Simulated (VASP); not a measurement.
# SnAu (P6_3/mmc) in VASP: notebook, part 2 of 2

VASP 6.6.1.

## (4) Single point, r2SCAN

This run uses another cell than the first one, of 23.91 Å³/atom.

The input, POSCAR:

```
SnAu
1.0
    4.4148184495     -0.0000000029      0.0000000000
   -2.2074092223      3.8233449318      0.0000000000
    0.0000000000      0.0000000000      5.6656124500
Sn Au
2 2
Direct
    0.3333333333      0.6666666667      0.2500000000
    0.6666666667      0.3333333333      0.7500000000
    0.0000000000      0.0000000000      0.0000000000
    0.0000000000      0.0000000000      0.5000000000
```

The input, INCAR.step1:

```
ALGO = Normal
EDIFF = 1E-4
ENCUT = 520
GGA = PE
ISMEAR = -1
LASPH = T
LCHARG = F
LREAL = F
LWAVE = T
NBANDS = 33
NELM = 60
PREC = Accurate
SIGMA = 0.1
```

The input, INCAR.step2:

```
ALGO = Normal
EDIFF = 1E-7
ENCUT = 520
ISIF = 2
ISMEAR = -1
ISTART = 1
LASPH = T
LCHARG = F
LMIXTAU = T
LREAL = F
LWAVE = F
METAGGA = R2SCAN
NBANDS = 33
NELM = 60
PREC = Accurate
SIGMA = 0.1
```

The input, KPOINTS:

```
k-points
0
Gamma
  9 9 6
```

Potentials or basis: VASP PAW PBE potentials, release 64 (Sn_d, Au).

Launch:

```
$ cat potpaw_PBE.64/Sn_d/POTCAR potpaw_PBE.64/Au/POTCAR > POTCAR
$ cp INCAR.step1 INCAR
$ mpirun -np 1 vasp_std > vasp.out
$ cp INCAR.step2 INCAR
$ mpirun -np 1 vasp_std > vasp.out
```

OUTCAR:

```text
EDIFF = 1E-7
   ENCUT = 520
   ISIF = 2
   ISMEAR = -1
   ISTART = 1
   LASPH = T
   LREAL = F
   METAGGA = R2SCAN
   NELM = 60
   PREC = Accurate

 ion  position               nearest neighbor table
   1  0.333  0.667  0.250-   3 2.92   4 2.92   3 2.92   4 2.92   3 2.92   4 2.92
   2  0.667  0.333  0.750-   3 2.92   4 2.92   3 2.92   4 2.92   3 2.92   4 2.92
   3  0.000  0.000  0.000-   4 2.83   4 2.83   1 2.92   2 2.92   2 2.92   1 2.92   2 2.92   1 2.92

   4  0.000  0.000  0.500-   3 2.83   3 2.83   1 2.92   2 2.92   2 2.92   1 2.92   2 2.92   1 2.92

  LATTYP: Found a hexagonal cell.
 ALAT       =     4.4148184495
 C/A-ratio  =     1.2833171997

  Lattice vectors:

 A1 = (   4.4148184495,  -0.0000000029,   0.0000000000)
 A2 = (  -2.2074092223,   3.8233449318,   0.0000000000)
 A3 = (   0.0000000000,   0.0000000000,   5.6656124500)

Analysis of symmetry for initial positions (statically):
=====================================================================
 Subroutine PRICEL returns:
 Original cell was already a primitive cell.
[... 173 lines left out ...]

  energy without entropy =     -151.16938113  energy(sigma->0) =     -151.19040421

 E-fermi :   7.6433     XC(G=0): -11.6050

 val. band max:        7.6155418665   @ k =   0.1111   0.1111   0.1667
 cond. band min:       7.6641097980   @ k =   0.0000   0.0000   0.5000
 fundamental gap:      0.0485679315
 Fermi energy:         7.6433420100

 k-point     1 :       0.0000    0.0000    0.0000
  band No.  band energies     occupation
      1     -14.6376      2.00000
      2     -14.6376      2.00000
      3     -14.6164      2.00000
      4     -14.6164      2.00000
      5     -14.6118      2.00000
      6     -14.6118      2.00000
[... 853 lines left out ...]
     32      15.8491      0.00000
     33      16.3510      0.00000

 [... further k-points ...]

------------------------ aborting loop because EDIFF is reached ----------------------------------------

  FORCE on cell =-STRESS in cart. coord.  units (eV):
  Direction    XX          YY          ZZ          XY          YZ          ZX
  --------------------------------------------------------------------------------------
  -------------------------------------------------------------------------------------
  Total       -1.7372524     -1.7372524     -1.8763959      0.0000000      0.0000000      0.0000000
  in kB      -29.1051809    -29.1051809    -31.4363318      0.0000000      0.0000000      0.0000000
  external PRESSURE =     -29.8822312 kB  Pullay stress =       0.0000000 kB

 VOLUME and BASIS-vectors are now :
 -----------------------------------------------------------------------------
  energy-cutoff  :      520.00
  volume of cell :       95.63
      direct lattice vectors                 reciprocal lattice vectors
     4.414818450 -0.000000003  0.000000000     0.226509881  0.130775540  0.000000000
    -2.207409222  3.823344932  0.000000000     0.000000000  0.261551081  0.000000000
     0.000000000  0.000000000  5.665612450     0.000000000  0.000000000  0.176503425

 POSITION                                       TOTAL-FORCE (eV/Angst)
 -----------------------------------------------------------------------------------
      0.00000      2.54890      1.41640         0.000000      0.000000      0.000000
      2.20741      1.27445      4.24921        -0.000000     -0.000000      0.000000
      0.00000      0.00000      0.00000        -0.000000     -0.000000      0.000000
      0.00000      0.00000      2.83281        -0.000000     -0.000000      0.000000
 -----------------------------------------------------------------------------------
    total drift:                               -0.000000      0.000000      0.000000

  FREE ENERGIE OF THE ION-ELECTRON SYSTEM (eV)
  ---------------------------------------------------
  free  energy   TOTEN  =      -151.2114272881 eV

  energy  without entropy=     -151.1693811256  energy(sigma->0) =     -151.19040421
```

Run time: 3.9 min. Hardware: 1 thread of Intel Xeon 6975P-C (Granite Rapids), shared host; peak memory 0.32 GiB.

What came out:

| Property | Result |
| --- | --- |
| Free energy | -151.2114 eV |
| Pressure | -3.0 GPa |
| Band gap on the k mesh | zero (bands 25 and 26 overlap by 4.75 eV) |

Levels at points of the mesh, in eV from the Fermi level:
```tsv
k point	band 23	band 24	band 25	band 26	band 27	band 28
(0.00, 0.00, 0.00)	-1.07	0.93	0.93	2.84	3.19	3.30
(0.00, 0.00, 0.50)	0.02	0.02	2.55	2.55	2.55	2.55
```

Caveat: the PAW data sets were made with another functional, which shifts forces and pressure a little; spin-orbit coupling is left out, which moves the levels of the heavy elements.

## (5) Single point, r2SCAN

This run uses another cell than the first one, of 24.37 Å³/atom.

The input, POSCAR:

```
SnAu
1.0
    4.4429390688     -0.0000000029      0.0000000000
   -2.2214695319      3.8476981025      0.0000000000
    0.0000000000      0.0000000000      5.7017001300
Sn Au
2 2
Direct
    0.3333333333      0.6666666667      0.2500000000
    0.6666666667      0.3333333333      0.7500000000
    0.0000000000      0.0000000000      0.0000000000
    0.0000000000      0.0000000000      0.5000000000
```

The input, INCAR.step1:

```
SYSTEM = SnAu
PREC     = Accurate       ! precision mode
ENCUT    = 520            ! plane-wave cutoff, eV
ISMEAR   = -1             ! smearing method
SIGMA    = 0.1            ! smearing width, eV
LREAL    = .False.        ! projectors in reciprocal space
LASPH    = .True.         ! aspherical terms in the spheres
NELM     = 60             ! most SCF steps
NBANDS   = 33             ! bands
GGA      = PE             ! functional
ALGO     = Normal         ! electronic algorithm
EDIFF    = 1E-4           ! SCF threshold, eV
LWAVE    = .True.         ! write WAVECAR
LCHARG   = .False.        ! write CHGCAR
```

The input, INCAR.step2:

```
SYSTEM = SnAu
PREC     = Accurate       ! precision mode
ENCUT    = 520            ! plane-wave cutoff, eV
EDIFF    = 1E-6           ! SCF threshold, eV
ISMEAR   = -1             ! smearing method
SIGMA    = 0.1            ! smearing width, eV
LREAL    = .False.        ! projectors in reciprocal space
LASPH    = .True.         ! aspherical terms in the spheres
NELM     = 60             ! most SCF steps
ALGO     = Normal         ! electronic algorithm
ISIF     = 2              ! what is computed and relaxed
LWAVE    = .False.        ! write WAVECAR
LCHARG   = .True.         ! write CHGCAR
METAGGA  = R2SCAN         ! meta-GGA
LMIXTAU  = .True.       
LELF     = .True.         ! ELF
LVHAR    = .True.       
NBANDS   = 33             ! bands
ISTART   = 1
```

The input, KPOINTS:

```
regular mesh
0
Gamma
  9 9 6
  0 0 0
```

Launch:

```
$ cat potpaw_PBE.64/Sn_d/POTCAR potpaw_PBE.64/Au/POTCAR > POTCAR
$ cp INCAR.step1 INCAR
$ mpirun -np 1 vasp_std > vasp.out
$ cp INCAR.step2 INCAR
$ mpirun -np 1 vasp_std > vasp.out
```

Run time: 3.2 min. Hardware: 1 thread of Intel Xeon 6975P-C (Granite Rapids), shared host; peak memory 0.32 GiB.

The run converged. Its results:

- Free energy: -151.1707 eV
- Pressure: -4.2 GPa
- Band gap on the k mesh: zero (bands 25 and 26 overlap by 4.66 eV)

Stress tensor (GPa, compression positive):
```
-4.12  0.00  0.00
 0.00 -4.12  0.00
 0.00  0.00 -4.47
```

Levels at points of the mesh, in eV from the Fermi level:
```csv
k point,band 21,band 22,band 23,band 24,band 25,band 26,band 27,band 28,band 29,band 30
"(0.00, 0.00, 0.00)",-3.80,-3.80,-1.08,0.95,0.95,2.70,3.18,3.24,3.24,4.08
"(0.00, 0.00, 0.50)",-4.74,-4.74,-0.03,-0.03,2.51,2.51,2.51,2.51,4.55,4.55
```

Caveat: the cell stands under tension; the PAW data sets were made with another functional, which shifts forces and pressure a little; spin-orbit coupling is left out, which moves the levels of the heavy elements.

## (6) The runs side by side

| cell | gap on the mesh (eV) | pressure (GPa) |
| --- | --- | --- |
| a = 4.357, b = 4.357, c = 5.592 Å, angles 90.0, 90.0, 120.0°, 4 atoms | none | 0.1 |
| a = 4.386, b = 4.386, c = 5.629 Å, angles 90.0, 90.0, 120.0°, 4 atoms | none | -1.6 |
| a = 4.415, b = 4.415, c = 5.666 Å, angles 90.0, 90.0, 120.0°, 4 atoms | none | -3.0 |
| a = 4.443, b = 4.443, c = 5.702 Å, angles 90.0, 90.0, 120.0°, 4 atoms | none | -4.2 |

Alike in all rows: task single point; level r2SCAN; potentials or basis VASP PAW PBE potentials, release 64 (Sn_d, Au); no spin polarisation; k mesh 9 × 9 × 6; cutoff (eV) 520; smearing fermi-dirac 0.1 eV.

Caveats: the PAW data sets were made with another functional, which shifts forces and pressure a little; spin-orbit coupling is left out, which moves the levels of the heavy elements; the cell stands under tension (at least some runs).

Absolute energies hang on the potentials; compare differences alone.

The gap in the log of VASP goes by the Fermi energy; the results here count the filled bands.